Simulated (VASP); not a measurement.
# YHg2 (P6/mmm) in VASP: further runs

Runs on YHg2. Level: r2SCAN. Tasks: single point.

All numbers are computed with VASP 6.6.1; they aren't measurements. Logs are shortened: lines on timing, memory, paths and dates and some standing lists are left out, and cuts for length are marked.

### Step 1. The cell of the first run

Symmetry: P6/mmm, No. 191, hexagonal system. The conventional cell has a = 4.765 Å, b = 4.765 Å, c = 3.424 Å, α = 90.00°, β = 90.00°, γ = 120.00°. Within 4.3 Å of Y (site symmetry 6/mmm) lie 12 Hg at 3.24 Å and 2 Y at 3.42 Å. Hg (site symmetry -6m2) has 5 Hg at 2.75 to 3.42 Å and 6 Y at 3.24 Å within 3.6 Å.

### Step 2. Single point, r2SCAN

Input file POSCAR:

```
YHg2
1.0
    4.7652086312      0.0000000029      0.0000000000
   -2.3826043181      4.1267917275      0.0000000000
    0.0000000000      0.0000000000      3.4236016800
Y Hg
1 2
Direct
    0.0000000000      0.0000000000      0.0000000000
    0.3333333333      0.6666666667      0.5000000000
    0.6666666667      0.3333333333      0.5000000000
```

Input file INCAR.step1:

```
SYSTEM = YHg2
PREC = Accurate
ENCUT = 520
ISMEAR = -1
SIGMA = 0.1
LREAL = .False.
LASPH = .True.
NELM = 100
NBANDS = 24
GGA = PE
ALGO = Normal
EDIFF = 1E-4
LWAVE = .True.
LCHARG = .False.
```

Input file INCAR.step2:

```
SYSTEM = YHg2
PREC = Accurate
ENCUT = 520
EDIFF = 1E-6
ISMEAR = -1
SIGMA = 0.1
LREAL = .False.
LASPH = .True.
NELM = 100
ALGO = Normal
ISIF = 2
LWAVE = .False.
LCHARG = .False.
METAGGA = R2SCAN
LMIXTAU = .True.
NBANDS = 24
ISTART = 1
```

Input file KPOINTS:

```
regular mesh
0
Gamma
  8 8 10
  0 0 0
```

Potentials or basis: VASP PAW PBE potentials, release 64 (Y_sv, Hg).

Command:

```
> cat potpaw_PBE.64/Y_sv/POTCAR potpaw_PBE.64/Hg/POTCAR > POTCAR
> cp INCAR.step1 INCAR
> mpirun -np 1 vasp_std > vasp.out
> cp INCAR.step2 INCAR
> mpirun -np 1 vasp_std > vasp.out
```

OUTCAR:

```text
SYSTEM = YHg2
   PREC = Accurate
   ENCUT = 520
   EDIFF = 1E-6
   ISMEAR = -1
   LREAL = .False.
   LASPH = .True.
   NELM = 100
   ISIF = 2
   METAGGA = R2SCAN
   ISTART = 1

 ion  position               nearest neighbor table
   1  0.000  0.000  0.000-   2 3.24   3 3.24   2 3.24   3 3.24   2 3.24   2 3.24   3 3.24   3 3.24
                             3 3.24   3 3.24   2 3.24   2 3.24
   2  0.333  0.667  0.500-   3 2.75   3 2.75   3 2.75   1 3.24   1 3.24   1 3.24   1 3.24   1 3.24
                             1 3.24
   3  0.667  0.333  0.500-   2 2.75   2 2.75   2 2.75   1 3.24   1 3.24   1 3.24   1 3.24   1 3.24
                             1 3.24

  LATTYP: Found a hexagonal cell.
 ALAT       =     4.7652086312
 C/A-ratio  =     0.7184578777

  Lattice vectors:

 A1 = (   4.7652086312,   0.0000000029,   0.0000000000)
 A2 = (  -2.3826043181,   4.1267917275,   0.0000000000)
 A3 = (   0.0000000000,   0.0000000000,   3.4236016800)

Analysis of symmetry for initial positions (statically):
=====================================================================
 Subroutine PRICEL returns:
 Original cell was already a primitive cell.

 Routine SETGRP: Setting up the symmetry group for a
 hexagonal supercell.

 Subroutine GETGRP returns: Found 24 space group operations
 (whereof 24 operations were pure point group operations)
 out of a pool of 24 trial point group operations.

The static configuration has the point symmetry D_6h.

Analysis of symmetry for dynamics (positions and initial velocities):
=====================================================================
 Subroutine PRICEL returns:
 Original cell was already a primitive cell.

 Routine SETGRP: Setting up the symmetry group for a
 hexagonal supercell.

 Subroutine GETGRP returns: Found 24 space group operations
 (whereof 24 operations were pure point group operations)
 out of a pool of 24 trial point group operations.

The dynamic configuration has the point symmetry D_6h.

 Subroutine INISYM returns: Found 24 space group operations
 (whereof 24 operations are pure point group operations),
 and found     1 'primitive' translations

----------------------------------------------------------------------------------------

                                     Primitive cell

  volume of cell :      67.3252

  direct lattice vectors                    reciprocal lattice vectors
[... 87 lines left out ...]
   ENCUT  =  520.0 eV  38.22 Ry    6.18 a.u.   8.86  8.86  6.37*2*pi/ulx,y,z
   NELM   =    100;   NELMIN=  2; NELMDL=  0     # of ELM steps
   EDIFF  = 0.1E-05   stopping-criterion for ELM
   LREAL  =      F    real-space projection
   EDIFFG = 0.1E-04   stopping-criterion for IOM
   NSW    =      0    number of steps for IOM
   IBRION =     -1    ionic relax: 0-MD 1-quasi-New 2-CG
   NFREE  =      0    steps in history (QN), initial steepest desc. (CG)
   ISIF   =      2    stress and relaxation
   ISYM   =      2    0-nonsym 1-usesym 2-fastsym
   POTIM  = 0.5000    time-step for ionic-motion
   TEBEG  =    0.0;   TEEND  =   0.0 temperature during run
   PSTRESS=    0.0 pullay stress
   NELECT =      35.0000    total number of electrons
   NUPDOWN=      -1.0000    fix difference up-down
   EMIN   =  10.00;   EMAX   =-10.00  energy-range for DOS
   EFERMI =   0.00;   METHOD = LEGACY
   ISMEAR =    -1;   SIGMA  =   0.10  broadening in eV -4-tet -1-fermi 0-gaus
   EFERMI_NEDOS =   21; number of points for ismear=-14 and -15
   IALGO  =     38    algorithm
   IMIX   =      4    mixing-type and parameters
     AMIX     =   0.40;   BMIX     =  1.00
     AMIX_MAG =   1.60;   BMIX_MAG =  1.00
  volume/ion in A,a.u.               =      22.44       151.44
  Fermi-wavevector in a.u.,A,eV,Ry     =   1.316351  2.487542 23.575892  1.732779
  Thomas-Fermi vector in A             =   2.446469
   LORBIT       =      0    0 simple, 1 ext, 2 COOP (PROOUT), +10 PAW based schemes
   METAGGA = R2SCAN    functional components
   LHFCALC =     F    Hartree Fock is set to
   AEXX    =    0.0000 exact exchange contribution
   IVDW    =     0    specifies the selected vdW correction
   LEPSILON=     F    determine dielectric tensor
   LRPA    =     F    only Hartree local field effects (RPA)
 non-spin polarized calculation
  energy-cutoff  :      520.00
  volume of cell :       67.33
 maximum number of plane-waves:      1843
 NGX is ok and might be reduce to    36
   NGX = 17   NGY = 17   NGZ = 13

 number of electron      35.0000006 magnetization

 Free energy of the ion-electron system (eV)
  ---------------------------------------------------
  ext. energy  EPLUGINS =         0.00000000
  ---------------------------------------------------
  free energy    TOTEN  =      -120.41773758 eV

  energy without entropy =     -120.36531093  energy(sigma->0) =     -120.39152426

 E-fermi :   4.4694     XC(G=0): -11.9249

 val. band max:        4.4669465577   @ k =   0.1250   0.1250   0.0000
 cond. band min:       4.4698893546   @ k =   0.2500   0.1250   0.3000
 fundamental gap:      0.0029427969
 Fermi energy:         4.4693892878

 k-point     1 :       0.0000    0.0000    0.0000
  band No.  band energies     occupation
      1     -40.3692      2.00000
      2     -19.7186      2.00000
      3     -19.7186      2.00000
      4     -19.4855      2.00000
      5      -5.5279      2.00000
      6      -4.3613      2.00000
[... 637 lines left out ...]
     23       9.0241      0.00000
     24      10.3947      0.00000

 [... further k-points ...]

------------------------ aborting loop because EDIFF is reached ----------------------------------------

  FORCE on cell =-STRESS in cart. coord.  units (eV):
  Direction    XX          YY          ZZ          XY          YZ          ZX
  --------------------------------------------------------------------------------------
  -------------------------------------------------------------------------------------
  Total        2.9569127      2.9569127      1.8954750      0.0000000     -0.0000000      0.0000000
  in kB       70.3673810     70.3673810     45.1077272      0.0000000     -0.0000000      0.0000000
  external PRESSURE =      61.9474964 kB  Pullay stress =       0.0000000 kB

 VOLUME and BASIS-vectors are now :
 -----------------------------------------------------------------------------
  energy-cutoff  :      520.00
  volume of cell :       67.33
      direct lattice vectors                 reciprocal lattice vectors
     4.765208631  0.000000003  0.000000000     0.209854400  0.121159495  0.000000000
    -2.382604318  4.126791727  0.000000000    -0.000000000  0.242318989  0.000000000
     0.000000000  0.000000000  3.423601680     0.000000000  0.000000000  0.292090054

 POSITION                                       TOTAL-FORCE (eV/Angst)
 -----------------------------------------------------------------------------------
      0.00000      0.00000      0.00000        -0.000000     -0.000000      0.000000
     -0.00000      2.75119      1.71180         0.000000      0.000000     -0.000000
      2.38260      1.37560      1.71180        -0.000000      0.000000      0.000000
 -----------------------------------------------------------------------------------
    total drift:                                0.000000      0.000000     -0.000000

  FREE ENERGIE OF THE ION-ELECTRON SYSTEM (eV)
  ---------------------------------------------------
  free  energy   TOTEN  =      -120.4177375812 eV

  energy  without entropy=     -120.3653109345  energy(sigma->0) =     -120.39152426
```

Run time: 8 min. Hardware: 1 thread of Oxide Virtual Turin-like, shared host; peak memory 0.23 GiB.

Results:

```
Free energy : -120.4177 eV
Pressure    : 6.2 GPa
```

Caveat: the PAW data sets were made with another functional, which shifts forces and pressure a little; spin-orbit coupling is left out, which moves the levels of the heavy elements.

### Step 3. Single point, r2SCAN

This run uses another cell than the first one, of 22.92 Å³/atom, 1.021 times its volume.

Input file POSCAR:

```
YHg2
1.0
    4.7987675420      0.0000000000      0.0000000000
   -2.3993837710      4.1558545982      0.0000000000
    0.0000000000      0.0000000000      3.4477123400
Y Hg
1 2
Direct
    0.0000000000      0.0000000000      0.0000000000
    0.3333333333      0.6666666667      0.5000000000
    0.6666666667      0.3333333333      0.5000000000
```

Input file INCAR.step1:

```
PREC     = Accurate       # precision mode
ENCUT    = 520            # plane-wave cutoff, eV
ISMEAR   = -1             # smearing method
SIGMA    = 0.1            # smearing width, eV
LREAL    = F              # projectors in reciprocal space
LASPH    = T              # aspherical terms in the spheres
NELM     = 60             # most SCF steps
NBANDS   = 24             # bands
GGA      = PE             # functional
ALGO     = Normal         # electronic algorithm
EDIFF    = 1E-4           # SCF threshold, eV
LWAVE    = T              # write WAVECAR
LCHARG   = F              # write CHGCAR
```

Input file INCAR.step2:

```
PREC     = Accurate       # precision mode
ENCUT    = 520            # plane-wave cutoff, eV
EDIFF    = 1E-6           # SCF threshold, eV
ISMEAR   = -1             # smearing method
SIGMA    = 0.1            # smearing width, eV
LREAL    = F              # projectors in reciprocal space
LASPH    = T              # aspherical terms in the spheres
NELM     = 60             # most SCF steps
ALGO     = Normal         # electronic algorithm
ISIF     = 2              # what is computed and relaxed
LWAVE    = F              # write WAVECAR
LCHARG   = T              # write CHGCAR
METAGGA  = R2SCAN         # meta-GGA
LMIXTAU  = T            
LELF     = T              # ELF
LVHAR    = T            
NBANDS   = 24             # bands
ISTART   = 1
```

Input file KPOINTS:

```
regular mesh
0
Gamma
  8 8 10
```

Potentials or basis: VASP PAW PBE potentials, release 64 (Y_sv, Hg).

Command:

```
> cat potpaw_PBE.64/Y_sv/POTCAR potpaw_PBE.64/Hg/POTCAR > POTCAR
> cp INCAR.step1 INCAR
> mpirun -np 1 vasp_std > vasp.out
> cp INCAR.step2 INCAR
> mpirun -np 1 vasp_std > vasp.out
```

Run time: 6.9 min. Hardware: 1 thread of Oxide Virtual Turin-like, shared host; peak memory 0.24 GiB.

Results (log left out):

* Free energy: -120.4636 eV
* Pressure: 4.0 GPa

Stress tensor (GPa, compression positive):
```
4.58 0.00 0.00
0.00 4.58 0.00
0.00 0.00 2.93
```

Levels at points of the mesh, in eV from the Fermi level:
```tsv
k point	band 15	band 16	band 17	band 18	band 19	band 20
(0.00, 0.00, 0.00)	-7.29	-1.02	-1.02	-0.09	0.46	3.61
(0.50, 0.00, 0.00)	-6.25	-5.85	-0.85	-0.41	1.78	2.20
(0.00, 0.00, 0.50)	-5.53	-3.71	1.05	1.05	2.55	2.55
(0.50, 0.00, 0.50)	-4.92	-3.39	-1.62	-0.92	-0.85	3.00
```

Caveat: the PAW data sets were made with another functional, which shifts forces and pressure a little; spin-orbit coupling is left out, which moves the levels of the heavy elements.

### Step 4. Single point, r2SCAN

This run uses another cell than the first one, of 23.40 Å³/atom, 1.043 times its volume.

Input file POSCAR:

```
YHg2
1.0
    4.8318635381      0.0000000000      0.0000000000
   -2.4159317691      4.1845165716      0.0000000000
    0.0000000000      0.0000000000      3.4714904200
Y Hg
1 2
Direct
    0.0000000000      0.0000000000      0.0000000000
    0.3333333333      0.6666666667      0.5000000000
    0.6666666667      0.3333333333      0.5000000000
```

Input file INCAR.step1:

```
PREC = Accurate
ENCUT = 520
ISMEAR = -1
SIGMA = 0.1
LREAL = False
LASPH = True
NELM = 80
NBANDS = 24
GGA = PE
ALGO = Normal
EDIFF = 1E-4
LWAVE = True
LCHARG = False
```

Input file INCAR.step2:

```
PREC = Accurate
ENCUT = 520
EDIFF = 1E-7
ISMEAR = -1
SIGMA = 0.1
LREAL = False
LASPH = True
NELM = 80
ALGO = Normal
ISIF = 2
LWAVE = False
LCHARG = True
METAGGA = R2SCAN
LMIXTAU = True
LELF = True
LVHAR = True
NBANDS = 24
ISTART = 1
```

Input file KPOINTS:

```
Automatic mesh
0
Gamma
  8 8 10
```

Potentials or basis: VASP PAW PBE potentials, release 64 (Y_sv, Hg).

Command:

```
> cat potpaw_PBE.64/Y_sv/POTCAR potpaw_PBE.64/Hg/POTCAR > POTCAR
> cp INCAR.step1 INCAR
> mpirun -np 1 vasp_std > vasp.out
> cp INCAR.step2 INCAR
> mpirun -np 1 vasp_std > vasp.out
```

OUTCAR:

```text
PREC = Accurate
   ENCUT = 520
   EDIFF = 1E-7
   ISMEAR = -1
   LREAL = False
   LASPH = True
   NELM = 80
   ISIF = 2
   METAGGA = R2SCAN
   ISTART = 1

 ion  position               nearest neighbor table
   1  0.000  0.000  0.000-   2 3.29   3 3.29   2 3.29   3 3.29   3 3.29   3 3.29   2 3.29   2 3.29
                             3 3.29   3 3.29   2 3.29   2 3.29
   2  0.333  0.667  0.500-   3 2.79   3 2.79   3 2.79   1 3.29   1 3.29   1 3.29   1 3.29   1 3.29
                             1 3.29
   3  0.667  0.333  0.500-   2 2.79   2 2.79   2 2.79   1 3.29   1 3.29   1 3.29   1 3.29   1 3.29
                             1 3.29

  LATTYP: Found a hexagonal cell.
 ALAT       =     4.8318635381
 C/A-ratio  =     0.7184578771

  Lattice vectors:

 A1 = (   4.8318635381,   0.0000000000,   0.0000000000)
 A2 = (  -2.4159317691,   4.1845165716,   0.0000000000)
 A3 = (   0.0000000000,   0.0000000000,   3.4714904200)

Analysis of symmetry for initial positions (statically):
=====================================================================
 Subroutine PRICEL returns:
 Original cell was already a primitive cell.

 Routine SETGRP: Setting up the symmetry group for a
[... 164 lines left out ...]
  ext. energy  EPLUGINS =         0.00000000
  ---------------------------------------------------
  free energy    TOTEN  =      -120.49135945 eV

  energy without entropy =     -120.43760305  energy(sigma->0) =     -120.46448125

 E-fermi :   4.1509     XC(G=0): -11.6895

 val. band max:        4.1417084445   @ k =   0.2500   0.2500   0.4000
 cond. band min:       4.1527036532   @ k =   0.1250   0.1250   0.0000
 fundamental gap:      0.0109952087
 Fermi energy:         4.1508531653

 k-point     1 :       0.0000    0.0000    0.0000
  band No.  band energies     occupation
      1     -40.8157      2.00000
      2     -20.1475      2.00000
      3     -20.1475      2.00000
      4     -19.9322      2.00000
      5      -5.5667      2.00000
      6      -4.4647      2.00000
[... 637 lines left out ...]
     23       8.5098      0.00000
     24       9.8008      0.00000

 [... further k-points ...]
[... 5 lines left out ...]
  --------------------------------------------------------------------------------------
  -------------------------------------------------------------------------------------
  Total        1.0605855      1.0605855      0.6649970     -0.0000000      0.0000000      0.0000000
  in kB       24.2091951     24.2091951     15.1793900     -0.0000000      0.0000000      0.0000000
  external PRESSURE =      21.1992600 kB  Pullay stress =       0.0000000 kB

 VOLUME and BASIS-vectors are now :
 -----------------------------------------------------------------------------
  energy-cutoff  :      520.00
  volume of cell :       70.19
      direct lattice vectors                 reciprocal lattice vectors
     4.831863538  0.000000000  0.000000000     0.206959487  0.119488116  0.000000000
    -2.415931769  4.184516572  0.000000000     0.000000000  0.238976231  0.000000000
     0.000000000  0.000000000  3.471490420     0.000000000  0.000000000  0.288060711

 POSITION                                       TOTAL-FORCE (eV/Angst)
 -----------------------------------------------------------------------------------
      0.00000      0.00000      0.00000         0.000000      0.000000     -0.000000
     -0.00000      2.78968      1.73575        -0.000000      0.000000      0.000000
      2.41593      1.39484      1.73575         0.000000     -0.000000     -0.000000
 -----------------------------------------------------------------------------------
    total drift:                                0.000000      0.000000     -0.000000

  FREE ENERGIE OF THE ION-ELECTRON SYSTEM (eV)
  ---------------------------------------------------
  free  energy   TOTEN  =      -120.4913594506 eV

  energy  without entropy=     -120.4376030502  energy(sigma->0) =     -120.46448125
```

OSZICAR.step1:

```text
N       E                     dE             d eps       ncg     rms          rms(c)
DAV:   1     0.245736472885E+03    0.24574E+03   -0.17840E+04  2880   0.142E+03
DAV:   2     0.236768654678E+00   -0.24550E+03   -0.23548E+03  3136   0.366E+02
DAV:   3    -0.842680098015E+01   -0.86636E+01   -0.85851E+01  4240   0.646E+01
DAV:   4    -0.857445345282E+01   -0.14765E+00   -0.14758E+00  3448   0.658E+00
DAV:   5    -0.857689560133E+01   -0.24421E-02   -0.24419E-02  3696   0.732E-01    0.269E+01
DAV:   6    -0.810549128420E+01    0.47140E+00   -0.10000E+00  3152   0.905E+00    0.164E+01
DAV:   7    -0.802700530689E+01    0.78486E-01   -0.47999E-01  3528   0.439E+00    0.362E+00
DAV:   8    -0.802407653253E+01    0.29288E-02   -0.36010E-02  3520   0.134E+00    0.532E-01
DAV:   9    -0.802260598278E+01    0.14705E-02   -0.72059E-03  3336   0.540E-01    0.141E-01
DAV:  10    -0.802264836482E+01   -0.42382E-04   -0.47878E-04  3568   0.112E-01
   1 F= -.80226484E+01 E0= -.79932070E+01  d E =-.588827E-01
```

Wall time 7.7 min (1 thread of Oxide Virtual Turin-like, shared host); peak memory 0.24 GiB.

Results:

| Property | Result |
| --- | --- |
| Free energy | -120.4914 eV |
| Pressure | 2.1 GPa |

Caveat: the PAW data sets were made with another functional, which shifts forces and pressure a little; spin-orbit coupling is left out, which moves the levels of the heavy elements.

[end of part 1 of 2]
